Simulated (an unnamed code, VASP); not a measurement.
**TePt: VASP beside the unnamed code**

Aim: how closely do two programs agree when they are given the same cell, functional and k mesh? The structure shown is the end of the unnamed-code relaxation below.

Method: plane waves, with VASP 6.6.1 beside it; PBE, in the unnamed code.

### Step 1. The starting structure

The cell holds 4 atoms: 2 Pt and 2 Te. Its edges and angles: a = 4.025 Å, b = 4.025 Å, c = 31.266 Å, α = 90.0°, β = 90.0°, γ = 60.0°. Vacuum lies along c. The height across the vacuum is the one that the program set for its solve, not the one typed.

### Step 2. The unnamed code: relaxation, PBE

The unnamed code runs on its default PAW (the set named soft_2) files.

This run makes the geometry at which the two programs are then compared.

Contents of input.yaml:

```yaml
crystal:
  lattice:
    - [4.0194554936, -2.9e-09, 0.0]
    - [2.0097277493, 3.4809505654, 0.0]
    - [0.0, 0.0, 19.58506201]
  atoms:
    - { symbol: Pt, position: [0.0, 0.0, 0.53773211] }
    - { symbol: Pt, position: [0.6666666667, 0.6666666667, 0.46226789] }
    - { symbol: Te, position: [0.0, 0.0, 0.40470178] }
    - { symbol: Te, position: [0.6666666667, 0.6666666667, 0.59529822] }
  periodic: [true, true, false]
kpoints:
  mp_grid: { grid: [7, 7, 1] }
scf:
  occupations: { method: fermi_dirac, width: 0.05 }
hamiltonian:
  xc: pbe
output:
  forces: true
  stress: true
relax:
  f_tol: 0.02
  max_steps: 50
  cell: {}
```

Run with:

```bash
> dft run input.yaml --threads 1 --pin off --max-ram 4096MiB --backend cpu --events-out ev --progress --plain --runs-dir out
```

Numbers of over 12 decimals in the logs are rounded to 6 here.

Log:

```text
Warning: crystal.periodic: the lattice vector that does not repeat stood 0.000° off the slab's normal, 19.585 Å along it as the deck builds it. The run solves the slab on a vector along the normal, 31.266 Å long, with every atom where it was (on the deck's vector they left 15.85 Å outside them, and the widest stretch free of ions among them is 1.48 Å). A fractional position that the run reports is one of the run's ce [...]
crystal.periodic: the lattice vector that does not repeat stood 0.000° off the slab's normal, 19.585 Å along it as the deck builds it. The run solves the slab on a vector along the normal, 31.266 Å long, with every atom where it was (on the deck's vector they left 15.85 Å outside them, and the widest stretch free of ions among them is 1.48 Å). A fractional position that the run reports is one of the run's cell, which [...]
Engine: dft, aarch64-unknown-linux-gnu
Pseudopotentials: kind: paw
Pseudopotential: Pt, paw, valence charge 18, recommended cutoff 420 eV (normal), Pt.paw
Pseudopotential: Te, paw, valence charge 16, recommended cutoff 420 eV (normal), Te.paw
Functional definition: PBE
  parameter kappa = 0.804
  parameter beta = 0.066725
  exchange = pbe_x(kappa = kappa, mu = beta*pi^2/3)
  correlation = pbe_c(beta = beta)
Crystal: 4 atoms, lattice volume = 437.455 Å³
Basis set: ecut = 420 eV, 8577 PW (Γ), exchange–correlation on 54×54×432 points (8 copies of the dense FFT grid, shifted against one another)
Bands: 41, of which v1, the nominal top of the filled ones, is band 34 counted from 1 (33 counted from 0)
Symmetry: 12 space group operations
Space group: P-3m1 (ITA 164), of the structure as read, at distance tolerance 7.6e-5 Å
k-points: 8 of 49
Non-local potential: Pt, projectors of the file, l = 0: 3, l = 1: 2, l = 2: 2, l = 3: 1
Non-local potential: Te, projectors of the file, l = 0: 2, l = 1: 2, l = 2: 2, l = 3: 2
PAW form: soft (Blöchl's): semilocal exchange-correlation on the pseudo side does not see the compensation charge
PAW one-centre angular grid: Pt, 590 points (default); XC on 64 Gauss nodes
PAW one-centre angular grid: Te, 590 points (default); XC on 64 Gauss nodes
Initial density: superposition of atomic densities (neutral atoms: chi_scale 0, normalization atom), corrected by the library's trained network
Initial wavefunctions: pseudopotential atomic-orbital guess
Functional: x = pbe(κ = 0.804, μ = 0.219515), c = pbe(β = 0.066725)
SCF iter   1: F=—  HF=-39006.202222 eV  |F-HF|=—  |Δ(HF+E_count)|=         —  Δρ=2.23e-3  dr2=2.50e-2  ethr=1.77e-3  ⟨swp⟩=16.4  Hψ=2299  notcnv=0  defer=5
preconditioner: auto → LDOS  [metal: Δε(μ)=0.076 eV  Ē_g=8.515 eV  σ=0.050 eV  W_gap=0.36  n_scr=72 (ndim 8)  ℏωp=10.0 eV  f_vac=0.760  D(μ)=3.30/eV (n_scr^D=10)  β→1.0]
[...]
Basis set: ecut = 420 eV, 8661 PW (Γ), exchange–correlation on 54×54×432 points (8 copies of the dense FFT grid, shifted against one another)
iter 1 solved again at ethr=1.96e-6 eV; its pass at ethr=3.10e-3 eV (dr2=1.33e-3 eV) is discarded
SCF iter   1: F=—  HF=-39006.652506 eV  |F-HF|=—  |Δ(HF+E_count)|=         —  Δρ=4.14e-4  dr2=1.12e-3  ethr=1.96e-6  ⟨swp⟩=3.8  Hψ=2027  notcnv=0
preconditioner: auto → LDOS  [insulator: Δε(μ)=0.332 eV  Ē_g=7.983 eV  σ=0.050 eV  W_gap=0.67  n_scr=72 (ndim 8)  ℏωp=10.0 eV  f_vac=0.750  D(μ)=2.22/eV (n_scr^D=8)  ε∞_Penn≈2.6  β→1.0]
SCF iter   2: F=—  HF=-39006.652412 eV  |F-HF|=—  |Δ(HF+E_count)|=   9.34e-5  Δρ=2.53e-4  dr2=4.78e-4  ethr=1.65e-6  ⟨swp⟩=3.5  Hψ=636  notcnv=0
SCF iter   3: F=—  HF=-39006.652354 eV  |F-HF|=—  |Δ(HF+E_count)|=   5.80e-5  Δρ=6.37e-5  dr2=5.17e-5  ethr=7.03e-7  ⟨swp⟩=3.0  Hψ=642  notcnv=0
SCF iter   4: F=—  HF=-39006.652564 eV  |F-HF|=—  |Δ(HF+E_count)|=   2.10e-4  Δρ=2.42e-5  dr2=4.25e-6  ethr=7.61e-8  ⟨swp⟩=2.8  Hψ=525  notcnv=0
SCF iter   5: F=-39006.652564 eV  HF=-39006.652564 eV  |F-HF|=3.51e-7  |Δ(HF+E_count)|=   2.78e-7  Δρ=6.70e-6  dr2=3.89e-7  ethr=5.88e-10  ⟨swp⟩=5.2  Hψ=1734  notcnv=0
SCF 4 converged in 5 iterations: F = -39006.652564 eV  dr2 = 3.89e-7
relax step   4: F+E_penalty+E_count = -39006.65256425 eV  Δ(F+E_penalty+E_count) = -5.639e-3 eV  max|allowed force component| = 3.975e-2 eV/Å  Δτ_max = 0.0017 Å  P = -0.068 N/m  Ω = 441.565 Å³  energy of the carried Pulay correction = -2.438e-4 eV  fix = [c, alpha, beta]  reactions: c -0.000 N/m  (5 SCF iters, dr2 threshold 4.00e-7 eV, accepted)
[...]
relax step   5: F+E_penalty+E_count = -39006.65336700 eV  Δ(F+E_penalty+E_count) = -8.027e-4 eV  max|allowed force component| = 2.688e-2 eV/Å  Δτ_max = 0.0074 Å  P = -0.008 N/m  Ω = 440.019 Å³  energy of the carried Pulay correction = -1.524e-4 eV  fix = [c, alpha, beta]  reactions: c -0.000 N/m  (6 SCF iters, dr2 threshold 9.88e-8 eV, accepted)
[...]
relax step   6: F+E_penalty+E_count = -39006.65376453 eV  Δ(F+E_penalty+E_count) = -3.975e-4 eV  max|allowed force component| = 1.022e-3 eV/Å  Δτ_max = 0.0087 Å  P = -0.006 N/m  Ω = 438.616 Å³  energy of the carried Pulay correction = -6.914e-5 eV  fix = [c, alpha, beta]  reactions: c -0.000 N/m  (6 SCF iters, dr2 threshold 4.51e-8 eV, accepted)
[...]
relax step   7: F+E_penalty+E_count = -39006.65383986 eV  Δ(F+E_penalty+E_count) = -7.532e-5 eV  max|allowed force component| = 1.008e-3 eV/Å  Δτ_max = 0.0000 Å  P = -0.008 N/m  Ω = 438.616 Å³  fix = [c, alpha, beta]  reactions: c -0.000 N/m  stress off target by 8.30e-3 N/m on what of the cell is left free  SCF on the basis re-selected at this cell (its energy is not comparable with the rows above)  (6 SCF iters)
basis re-selected at this cell: Δ(F+E_penalty+E_count) = -7.532e-5 eV, ΔP = -0.002 N/m vs the last step (what re-selecting the basis moved, of the pressure what is left beyond the Pulay correction that the steps carried, after the strain that the cell walked since its last selection, with what the two solves' SCF thresholds leave and, on support functions, any second-order correction that the steps lacked; it is no m [...]
SCF converged after 6 iterations
Free energy (F): -39006.653840 eV
Harris-Foulkes:  -39006.653840 eV  (|F-HF|=3.06e-10)
Internal energy: -39006.637441 eV  (E = F + TS)
E sigma→0 (E₀):  -39006.645641 eV
Entropy (-TS):   -0.016398 eV (-4.100 meV/atom)
Fermi energy:    -4.349298 eV
--- Per-component energies (eV) ---
  E_band       = -2207.066057
  E_kinetic    = 1637.552427
  E_local      = -184569.682767  (includes V_loc(G=0)·N_el)
  E_nonlocal   = -220.213086
  E_hartree    = 91549.097357
  E_xc         = -771.310106
  E_vxc        = -812.769356  (∫ρ·V_xc dr)
  E_paw        = -28234.694308  (= ΣΔE_a)
  E_vpaw       = -1340.148451  (= ΣTr[D̂ρ^β])
  E_aug_tail   = 0.000039  (compensation charges beyond the density's cutoff)
  E_ewald      = 81602.613003
  E_smearing   = -0.016398  (= −TS)
  E_closure    = -0.000000  (closes the sum)
  Σ components = -39006.653840   (vs F -39006.653840, Δ=0.00e0)
--- Forces (eV/Å), atoms counted from 1 ---
  atom   1  Pt    -0.00000000    -0.00000000    -0.00083519
  atom   2  Pt     0.00000000     0.00000000     0.00083519
  atom   3  Te     0.00000000     0.00000000    -0.00100826
  atom   4  Te    -0.00000000    -0.00000000     0.00100826
  max |Σ_I F_I| component: 3.70e-17 eV/Å
--- 2D stress c σ (N/m, compression-positive) ---
       -0.008303       0.000000      -0.000000
        0.000000      -0.008303       0.000000
       -0.000000       0.000000      -0.000000
  P = ½ c Tr σ = -0.0083 N/m
--- Relaxed structure (6 steps of the walk, 6 accepted, 1 SCFs on fresh bases) ---
  F+E_penalty+E_count = -39006.65383986 eV   max|allowed force component| = 1.008e-3 eV/Å   (the final SCF, on the basis selected at the relaxed cell)
  cell:  # Å, volume = 438.6162 Å³
    - [4.024788, -2.897214413348281e-9, 0]
    - [2.012394, 3.485569, 0]
    - [0, 0, 31.265686]
  atoms:
    - { symbol: Pt, position: [-4.2789845739684184e-17, -1.0408340855860841e-17, 0.339901] }
    - { symbol: Pt, position: [0.666667, 0.666667, 0.286506] }
    - { symbol: Te, position: [-4.278984573968418e-17, -1.0408340855860843e-17, 0.247473] }
    - { symbol: Te, position: [0.666667, 0.666667, 0.378935] }
```

It took 45 s on 1 thread of Arm Neoverse V2, shared host; peak memory 0.59 GiB.

In the SCF lines HF is the Harris–Foulkes energy and dr2 the Hartree energy of the density residual, in eV; the loop may stop once dr2 is under the threshold and the program's other checks hold. Hψ counts applications of the Hamiltonian.

### Step 3. VASP: single point, PBE

The same cell, functional, mesh and smearing now go to VASP, with its own data sets.

Lines of VASP's logs that name or quote its potential files are left out.

Contents of INCAR:

```
SYSTEM = TePt
PREC = Accurate
ENCUT = 400
EDIFF = 1E-06
NELM = 120
ISMEAR = -1
SIGMA = 0.05
LREAL = .FALSE.
ALGO = Normal
GGA = PE
NBANDS = 22
LASPH = .TRUE.
LORBIT = 11
LWAVE = .FALSE.
LCHARG = .FALSE.
ISIF = 2
LDIPOL = .TRUE.
IDIPOL = 3
DIPOL = 0.5 0.5 0.313
LVHAR = .TRUE.
GGA_COMPAT = .FALSE.
NELMDL = -8
```

Contents of POSCAR:

```
TePt
1.0
    4.0247882160     -0.0000000029      0.0000000000
    2.0123941105      3.4855688384      0.0000000000
    0.0000000000      0.0000000000     31.2656861926
Pt Te
2 2
Direct
    0.0000000000      0.0000000000      0.3399011647
    0.6666666667      0.6666666667      0.2865063892
    0.0000000000      0.0000000000      0.2474729856
    0.6666666667      0.6666666667      0.3789345683
```

Contents of KPOINTS:

```
Automatic mesh
0
Gamma
7 7 1
0 0 0
```

The projector-augmented-wave data sets are Pt and Te (PBE family, release 64).

Run with:

```bash
> mpirun -np 1 vasp_std
```

Log:

```text
[banner, memory and clock lines left out]
running    1 mpi-ranks, on    1 nodes
 distrk:  each k-point on    1 cores,    1 groups
 distr:  one band on    1 cores,    1 groups

 POSCAR found type information on POSCAR PtTe
 POSCAR found :  2 types and       4 ions
 LDA part: xc-table for (Slater+PW92), standard interpolation
 POSCAR, INCAR and KPOINTS ok, starting setup
 FFT: planning ... GRIDC
 FFT: planning ... GRID_SOFT
 FFT: planning ... GRID
 WAVECAR not read
 entering main loop
       N       E                     dE             d eps       ncg     rms          rms(c)
DAV:   1     0.224502588299E+03    0.22450E+03   -0.86848E+03   352   0.848E+02
DAV:   2     0.792963223672E+01   -0.21657E+03   -0.20457E+03   550   0.167E+02
DAV:   3    -0.191217698818E+02   -0.27051E+02   -0.26285E+02   420   0.689E+01
DAV:   4    -0.197860188991E+02   -0.66425E+00   -0.66191E+00   510   0.122E+01
DAV:   5    -0.197974933350E+02   -0.11474E-01   -0.11466E-01   516   0.165E+00
DAV:   6    -0.197979260425E+02   -0.43271E-03   -0.43260E-03   524   0.252E-01
DAV:   7    -0.197979404165E+02   -0.14374E-04   -0.14373E-04   524   0.428E-02
DAV:   8    -0.197979408682E+02   -0.45168E-06   -0.45199E-06   412   0.676E-03    0.154E+01
DAV:   9    -0.193731219838E+02    0.42482E+00   -0.16608E+00   394   0.101E+01    0.919E+00
DAV:  10    -0.192976774202E+02    0.75445E-01   -0.72341E-01   420   0.637E+00    0.260E+00
DAV:  11    -0.192255162202E+02    0.72161E-01   -0.19662E-01   424   0.377E+00    0.827E-01
DAV:  12    -0.192264138417E+02   -0.89762E-03   -0.45840E-02   442   0.129E+00    0.426E-01
DAV:  13    -0.192251346463E+02    0.12792E-02   -0.46552E-03   448   0.501E-01    0.311E-01
DAV:  14    -0.192250504524E+02    0.84194E-04   -0.22124E-04   456   0.824E-02    0.141E-01
[...]
DAV:  18    -0.192249500180E+02   -0.33803E-04   -0.39128E-06   460   0.121E-02    0.215E-02
DAV:  19    -0.192250474338E+02   -0.97416E-04   -0.29111E-05   396   0.317E-02    0.124E-02
DAV:  20    -0.192250575184E+02   -0.10085E-04   -0.12943E-06   384   0.676E-03    0.764E-03
DAV:  21    -0.192250802649E+02   -0.22747E-04   -0.10131E-06   298   0.636E-03    0.675E-03
DAV:  22    -0.192250895667E+02   -0.93017E-05   -0.82773E-07   362   0.552E-03    0.621E-03
DAV:  23    -0.192250915315E+02   -0.19648E-05   -0.72638E-08   308   0.142E-03    0.236E-03
DAV:  24    -0.192250955103E+02   -0.39788E-05   -0.16608E-07   304   0.110E-03    0.123E-03
DAV:  25    -0.192250960746E+02   -0.56433E-06   -0.22842E-08   308   0.103E-03
   1 F= -.19225096E+02 E0= -.19216892E+02  d E =-.164074E-01
```

Parts of OUTCAR (step 3):

```text
ion  position               nearest neighbor table
   1  0.000  0.000  0.340-   4 2.62   4 2.62   4 2.62   2 2.86   2 2.86   2 2.86   3 2.89
   2  0.667  0.667  0.287-   3 2.62   3 2.62   3 2.62   1 2.86   1 2.86   1 2.86   4 2.89
   3  0.000  0.000  0.247-   2 2.62   2 2.62   2 2.62   1 2.89
   4  0.667  0.667  0.379-   1 2.62   1 2.62   1 2.62   2 2.89

  LATTYP: Found a hexagonal cell.
 ALAT       =     4.0247882159
 C/A-ratio  =     7.7682810909

 Subroutine GETGRP returns: Found 12 space group operations
 (whereof  6 operations were pure point group operations)

The static configuration has the point symmetry C_3v.
 The point group associated with its full space group is D_3d.

 Found      8 irreducible k-points:

   k-points           NKPTS =      8   k-points in BZ     NKDIM =      8   number of bands    NBANDS=     22

   dimension x,y,z NGX =    28 NGY =   28 NGZ =  210
   dimension x,y,z NGXF=    56 NGYF=   56 NGZF=  420

   ENCUT  =  400.0 eV  29.40 Ry    5.42 a.u.   6.56  6.56 50.99*2*pi/ulx,y,z

   NELECT =      32.0000    total number of electrons

 k-points in reciprocal lattice and weights: Automatic mesh
   0.00000000  0.00000000  0.00000000       0.020
   0.14285714 -0.00000000  0.00000000       0.122
   0.28571429 -0.00000000  0.00000000       0.122
   0.42857143 -0.00000000  0.00000000       0.122
   0.28571429  0.14285714  0.00000000       0.122
   0.42857143  0.14285714  0.00000000       0.245
  -0.42857143  0.14285714  0.00000000       0.122
  -0.42857143  0.28571429  0.00000000       0.122

 dipolmoment           0.000000      0.000000      0.000007 electrons x Angstroem

 average (electrostatic) potential at core
       1 -75.7284       2 -75.7284       3 -96.7914       4 -96.7914

 E-fermi :  -1.7101

 k-point     1 :       0.0000    0.0000    0.0000
  band No.  band energies     occupation
    ...
     10      -5.2904      2.00000
     11      -3.6661      2.00000
     12      -3.5066      2.00000
     13      -3.5066      2.00000
     14      -2.0366      1.99709
     15      -0.0581      0.00000
     16      -0.0581      0.00000
     17       0.0556      0.00000
     18       0.0867      0.00000
     19       0.0867      0.00000
    ...

 k-point     2 :       0.1429   -0.0000    0.0000
  band No.  band energies     occupation
    ...
     10      -5.3663      2.00000
     11      -3.9823      2.00000
     12      -3.5807      2.00000
     13      -3.4623      2.00000
     14      -2.2499      1.99996
     15      -1.0883      0.00001
     16      -0.6929      0.00000
     17      -0.3003      0.00000
     18      -0.1755      0.00000
     19       0.5283      0.00000
    ...

 k-point     3 :       0.2857   -0.0000    0.0000
  band No.  band energies     occupation
    ...
     11      -4.3315      2.00000
     12      -3.7855      2.00000
     13      -3.7601      2.00000
     14      -2.8725      2.00000
     15      -2.3582      2.00000
     16      -1.4203      0.00606
     17      -1.2943      0.00049
     18      -0.2581      0.00000
     19       1.1664      0.00000
     20       2.0527      0.00000
    ...

  Total       -0.1523893     -0.1523893     -0.1317275      0.0000000      0.0000000      0.0000000
  in kB       -0.5566478     -0.5566478     -0.4811744      0.0000000      0.0000000      0.0000000
  external PRESSURE =      -0.5314900 kB  Pullay stress =       0.0000000 kB

  energy-cutoff  :      400.00
  volume of cell :      438.62
      direct lattice vectors                 reciprocal lattice vectors
     4.024788216 -0.000000003  0.000000000     0.248460278 -0.143448609  0.000000000
     2.012394110  3.485568838  0.000000000     0.000000000  0.286897217  0.000000000
     0.000000000  0.000000000 31.265686193     0.000000000  0.000000000  0.031983945

 POSITION                                       TOTAL-FORCE (eV/Angst)
 -----------------------------------------------------------------------------------
      0.00000      0.00000     10.62724         0.000000     -0.000000      0.012037
      4.02479      2.32371      8.95782        -0.000000      0.000000     -0.012037
      0.00000      0.00000      7.73741        -0.000000     -0.000000      0.028565
      4.02479      2.32371     11.84765         0.000000      0.000000     -0.028565
 -----------------------------------------------------------------------------------
    total drift:                               -0.000000     -0.000000      0.000126

  FREE ENERGIE OF THE ION-ELECTRON SYSTEM (eV)
  ---------------------------------------------------
  free  energy   TOTEN  =       -19.2250960746 eV

  energy  without entropy=      -19.2086886255  energy(sigma->0) =      -19.21689235

 vacuum level on the upper side and lower side of the slab         2.648         2.648

 total charge
# of ion       s       p       d       tot
------------------------------------------
    1        0.644   0.541   8.130   9.315
    2        0.644   0.541   8.130   9.315
    3        1.380   1.845   0.087   3.313
    4        1.380   1.845   0.087   3.313
--------------------------------------------------
tot          4.049   4.772  16.435  25.256

[... 3 further parts left out ...]
```

### Step 4. Side by side

Known differences besides the potentials themselves: the unnamed code cuts the interaction across the vacuum, VASP repeats the sheet with a dipole correction (LDIPOL); the data sets hold 68 valence electrons in the unnamed code (on its default PAW (the set named soft_2) files) and 32 in VASP; the cutoff is 420 eV in the unnamed code and 400 eV in VASP. Total energies have different zeros and are not compared.

The largest component of a force difference here is 30 meV/Å. Where the cell holds vacuum, a pressure given here is an average over it and none of the material.

### Step 5. Outcome

- r.m.s. force difference (single point, PBE): 13 meV/Å

The r.m.s. force difference is 13 meV/Å (single point, PBE), beyond the 12 meV/Å picked in this series as the mark of a large difference. The data sets hold unlike numbers of valence electrons (68 in the unnamed code and 32 in VASP), so part of the differences may come from the potentials. What causes the difference of the single point, PBE pair stays open here. How closely two codes agree says nothing of how well the functional describes the real material.

[Lines on the potential files, build, host, timing and source positions are cut from VASP's logs without a mark.]

[Logs are printed without paths, hosts, clocks, repeated set-up lines and the standing remarks that a program may print on its own settings, such as how far it seeks lower states.]

[Hosts, paths, dates, database ids (printed as entryN), source tags and the programs' standing remarks are cut or masked in the printed files.]

[VASP runs that did not converge can be left out without a line of their own.]
